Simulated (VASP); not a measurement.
# PbO (PbO monolayer (from Pca2_1)) in VASP: single point with PBE

Aim: the single point of PbO (PbO monolayer (from Pca2_1)) with PBE.

All numbers are computed with VASP 6.6.1; they aren't measurements. Logs are shortened: lines on timing, memory, paths and dates and some standing lists are left out, and cuts for length are marked.

### 1 The cell of the first run

The cell holds a slab with vacuum, 8 atoms: a = 5.227 Å, b = 5.738 Å, c = 32.000 Å, α = 90.00°, β = 90.00°, γ = 90.00°.

### 2 Single point, PBE

Input file INCAR:

```
SYSTEM = PbO
PREC     = Accurate       ! precision mode
ENCUT    = 520            ! plane-wave cutoff, eV
EDIFF    = 1E-7           ! SCF threshold, eV
ISMEAR   = 0              ! smearing method
SIGMA    = 0.01           ! smearing width, eV
LREAL    = .False.        ! projectors in reciprocal space
LASPH    = .True.         ! aspherical terms in the spheres
NELM     = 100            ! most SCF steps
ALGO     = Normal         ! electronic algorithm
ISIF     = 2              ! what is computed and relaxed
LWAVE    = .False.        ! write WAVECAR
LCHARG   = .False.        ! write CHGCAR
LDIPOL   = .True.       
IDIPOL   = 3            
DIPOL    = 0.5 0.5 0.500
GGA      = PE             ! functional
NBANDS   = 50             ! bands
```

Input file KPOINTS:

```
regular mesh
0
Gamma
  2 2 1
  0 0 0
```

Input file POSCAR:

```
PbO
1.0
    5.2265970862      0.0000000000      0.0000000000
    0.0000000000      5.7379097066      0.0000000000
    0.0000000000      0.0000000000     32.0000000000
Pb O
4 4
Direct
   -0.0142362022     -0.0013619958      0.4585212802
    0.9857637978      0.4986380042      0.5414787198
    0.4857637978      0.9495239958      0.5414787198
    0.4857637978      0.4495239958      0.4585212802
    0.8996702022      0.3733245076      0.4764435443
    0.8996702022      0.8733245076      0.5235564557
    0.3996702022      0.0748374924      0.4764435443
    0.3996702022      0.5748374924      0.5235564557
```

Potentials or basis: VASP PAW PBE potentials, release 64 (Pb_d, O).

Run with:

```console
$ cat potpaw_PBE.64/Pb_d/POTCAR potpaw_PBE.64/O/POTCAR > POTCAR
$ mpirun -np 1 vasp_std > vasp.out
```

OUTCAR:

```text
SYSTEM = PbO
   PREC = Accurate
   ENCUT = 520
   EDIFF = 1E-7
   ISMEAR = 0
   LREAL = .False.
   LASPH = .True.
   NELM = 100
   ISIF = 2
   GGA = PE

 ion  position               nearest neighbor table
   1  0.986  0.999  0.459-   6 2.25   5 2.27   7 2.28   4 3.68   4 3.68   3 3.74   3 3.74   2 3.91
                             2 3.91   4 4.09   4 4.09
   2  0.986  0.499  0.541-   5 2.25   6 2.27   8 2.28   3 3.68   3 3.68   4 3.74   4 3.74   1 3.91
                             1 3.91   3 4.09   3 4.09
   3  0.486  0.950  0.541-   7 2.25   8 2.27   6 2.28   2 3.68   2 3.68   1 3.74   1 3.74   4 3.91
                             4 3.91   2 4.09   2 4.09
   4  0.486  0.450  0.459-   8 2.25   7 2.27   5 2.28   1 3.68   1 3.68   2 3.74   2 3.74   3 3.91
                             3 3.91   1 4.09   1 4.09
   5  0.900  0.373  0.476-   2 2.25   1 2.27   4 2.28
   6  0.900  0.873  0.524-   1 2.25   2 2.27   3 2.28
   7  0.400  0.075  0.476-   3 2.25   4 2.27   1 2.28
   8  0.400  0.575  0.524-   4 2.25   3 2.27   2 2.28

  LATTYP: Found a simple orthorhombic cell.
 ALAT       =     5.2265970862
 B/A-ratio  =     1.0978289721
 C/A-ratio  =     6.1225304863

  Lattice vectors:

 A1 = (   5.2265970862,   0.0000000000,   0.0000000000)
 A2 = (   0.0000000000,   5.7379097066,   0.0000000000)
 A3 = (   0.0000000000,   0.0000000000,  32.0000000000)

Analysis of symmetry for initial positions (statically):
=====================================================================
 Subroutine PRICEL returns:
 Original cell was already a primitive cell.

 Routine SETGRP: Setting up the symmetry group for a
 simple orthorhombic supercell.

 Subroutine GETGRP returns: Found  4 space group operations
 (whereof  1 operations were pure point group operations)
 out of a pool of  8 trial point group operations.

The static configuration has the point symmetry C_1 .
 The point group associated with its full space group is C_2v.

Analysis of symmetry for dynamics (positions and initial velocities):
=====================================================================
 Subroutine PRICEL returns:
 Original cell was already a primitive cell.

 Routine SETGRP: Setting up the symmetry group for a
 simple orthorhombic supercell.

 Subroutine GETGRP returns: Found  4 space group operations
[... 104 lines left out ...]
   TEBEG  =    0.0;   TEEND  =   0.0 temperature during run
   PSTRESS=    0.0 pullay stress
   NELECT =      80.0000    total number of electrons
   NUPDOWN=      -1.0000    fix difference up-down
   EMIN   =  10.00;   EMAX   =-10.00  energy-range for DOS
   EFERMI =   0.00;   METHOD = LEGACY
   ISMEAR =     0;   SIGMA  =   0.01  broadening in eV -4-tet -1-fermi 0-gaus
   EFERMI_NEDOS =   21; number of points for ismear=-14 and -15
   IALGO  =     38    algorithm
   IMIX   =      4    mixing-type and parameters
     AMIX     =   0.40;   BMIX     =  1.00
     AMIX_MAG =   1.60;   BMIX_MAG =  1.00
  volume/ion in A,a.u.               =     119.96       809.52
  Fermi-wavevector in a.u.,A,eV,Ry     =   0.715150  1.351438  6.958561  0.511440
  Thomas-Fermi vector in A             =   1.803236
   LORBIT       =      0    0 simple, 1 ext, 2 COOP (PROOUT), +10 PAW based schemes
   GGA     = PE    functional components
   LHFCALC =     F    Hartree Fock is set to
   AEXX    =    0.0000 exact exchange contribution
   IVDW    =     0    specifies the selected vdW correction
   LEPSILON=     F    determine dielectric tensor
   LRPA    =     F    only Hartree local field effects (RPA)
 non-spin polarized calculation
 Gauss-broadening in eV      SIGMA  =   0.01
  energy-cutoff  :      520.00
  volume of cell :      959.67
 maximum number of plane-waves:     25889
 NGX is ok and might be reduce to    40
   NGX = 19   NGY = 21   NGZ =119

 dipolmoment           0.000000      0.000000      0.000000 electrons x Angstroem

 number of electron      80.0000017 magnetization

 dipolmoment           0.000000      0.000000     -0.000000 electrons x Angstroem

 Free energy of the ion-electron system (eV)
  ---------------------------------------------------
  ext. energy  EPLUGINS =         0.00000000
  ---------------------------------------------------
  free energy    TOTEN  =       -42.85129882 eV

  energy without entropy =      -42.85129882  energy(sigma->0) =      -42.85129882

 E-fermi :  -3.2997     XC(G=0):  -2.0451

 val. band max:       -3.3480018315   @ k =   0.0000   0.0000   0.0000
 cond. band min:      -0.3297193098   @ k =   0.5000   0.5000   0.0000
 fundamental gap:      3.0182825218
 Fermi energy:        -3.2997495784

 k-point     1 :       0.0000    0.0000    0.0000
  band No.  band energies     occupation
      1     -20.5555      2.00000
      2     -20.4946      2.00000
      3     -20.4918      2.00000
      4     -20.4464      2.00000
      5     -18.6476      2.00000
      6     -18.6208      2.00000
[... 201 lines left out ...]
     49       3.4720      0.00000
     50       3.4720      0.00000

------------------------ aborting loop because EDIFF is reached ----------------------------------------

 vacuum level on the upper side and lower side of the slab       (xc-potential included)        -0.006        -0.006

  FORCE on cell =-STRESS in cart. coord.  units (eV):
  Direction    XX          YY          ZZ          XY          YZ          ZX
  --------------------------------------------------------------------------------------
  -------------------------------------------------------------------------------------
  Total        0.1813828     -0.1817926      0.0079912      0.0000000      0.0000000      0.0000000
  in kB        0.3028196     -0.3035037      0.0133413      0.0000000      0.0000000      0.0000000
  external PRESSURE =       0.0042191 kB  Pullay stress =       0.0000000 kB

 VOLUME and BASIS-vectors are now :
 -----------------------------------------------------------------------------
  energy-cutoff  :      520.00
  volume of cell :      959.67
      direct lattice vectors                 reciprocal lattice vectors
     5.226597086  0.000000000  0.000000000     0.191329078  0.000000000  0.000000000
     0.000000000  5.737909707  0.000000000     0.000000000  0.174279494  0.000000000
     0.000000000  0.000000000 32.000000000     0.000000000  0.000000000  0.031250000

 POSITION                                       TOTAL-FORCE (eV/Angst)
 -----------------------------------------------------------------------------------
      5.15219      5.73009     14.67268        -0.011098     -0.069001     -0.066257
      5.15219      2.86114     17.32732        -0.011098     -0.069001      0.066257
      2.53889      5.44828     17.32732        -0.011098      0.069001      0.066257
      2.53889      2.57933     14.67268        -0.011098      0.069001     -0.066257
      4.70221      2.14210     15.24619         0.011098     -0.047343      0.063641
      4.70221      5.01106     16.75381         0.011098     -0.047343     -0.063641
      2.08892      0.42941     15.24619         0.011098      0.047343      0.063641
      2.08892      3.29837     16.75381         0.011098      0.047343     -0.063641
 -----------------------------------------------------------------------------------
    total drift:                               -0.001038      0.000005     -0.000004

  FREE ENERGIE OF THE ION-ELECTRON SYSTEM (eV)
  ---------------------------------------------------
  free  energy   TOTEN  =       -42.8512988153 eV

  energy  without entropy=      -42.8512988153  energy(sigma->0) =      -42.85129882

 vacuum level on the upper side and lower side of the slab         1.500         1.500
```

OSZICAR:

```text
N       E                     dE             d eps       ncg     rms          rms(c)
DAV:   1     0.852619625646E+03    0.85262E+03   -0.31303E+04   504   0.121E+03
DAV:   2     0.116280625076E+03   -0.73634E+03   -0.71422E+03   506   0.351E+02
DAV:   3    -0.440425949273E+02   -0.16032E+03   -0.15632E+03   584   0.180E+02
[... 20 lines left out ...]
DAV:  24    -0.428512979476E+02   -0.19081E-05   -0.23000E-08   280   0.774E-04    0.701E-05
DAV:  25    -0.428512983109E+02   -0.36328E-06   -0.43601E-09   302   0.631E-04    0.426E-05
DAV:  26    -0.428512986391E+02   -0.32818E-06    0.15852E-09   276   0.349E-04    0.256E-05
DAV:  27    -0.428512987615E+02   -0.12238E-06    0.38846E-09   266   0.405E-04    0.167E-05
DAV:  28    -0.428512988153E+02   -0.53855E-07    0.53744E-09   284   0.177E-04
   1 F= -.42851299E+02 E0= -.42851299E+02  d E =-.109087E-12
```

stdout:

```text
POSCAR found type information on POSCAR PbO
 POSCAR found :  2 types and       8 ions
 scaLAPACK will be used
 LDA part: xc-table for (Slater+PW92), standard interpolation
 POSCAR, INCAR and KPOINTS ok, starting setup
 FFT: planning ... GRIDC
 FFT: planning ... GRID_SOFT
 FFT: planning ... GRID
 WAVECAR not read
 entering main loop
```

It took 15 min on 1 thread of Intel Xeon Platinum 8375C at 2.90GHz (Ice Lake), shared host; peak memory 0.94 GiB.

What came out:

```yaml
Free_energy: -42.8513 eV
Largest_force: 0.096 eV/Å
Band_gap_on_the_k_mesh: 3.02 eV, indirect (least direct gap 3.18 eV)
```

Forces on the atoms (eV/Å):
```
Pb  -0.011 -0.069 -0.066
Pb  -0.011 -0.069  0.066
Pb  -0.011  0.069  0.066
Pb  -0.011  0.069 -0.066
O    0.011 -0.047  0.064
O    0.011 -0.047 -0.064
O    0.011  0.047  0.064
O    0.011  0.047 -0.064
```

Levels at points of the mesh, in eV from the valence-band top:
| k point | band 37 | band 38 | band 39 | band 40 | band 41 | band 42 | band 43 | band 44 |
| --- | --- | --- | --- | --- | --- | --- | --- | --- |
| (0.00, 0.00, 0.00) | -0.76 | -0.62 | -0.06 | 0.00 | 3.18 | 3.51 | 4.46 | 4.55 |
| (0.50, 0.00, 0.00) | -0.82 | -0.82 | -0.22 | -0.22 | 3.52 | 3.52 | 4.39 | 4.39 |
| (0.00, 0.50, 0.00) | -0.73 | -0.73 | -0.26 | -0.26 | 3.70 | 3.70 | 4.47 | 4.47 |
| (0.50, 0.50, 0.00) | -0.64 | -0.64 | -0.64 | -0.64 | 3.02 | 3.02 | 3.02 | 3.02 |

Caveat: the k points lie up to 0.60 Å⁻¹ apart; spin-orbit coupling is left out, which moves the levels of the heavy elements.
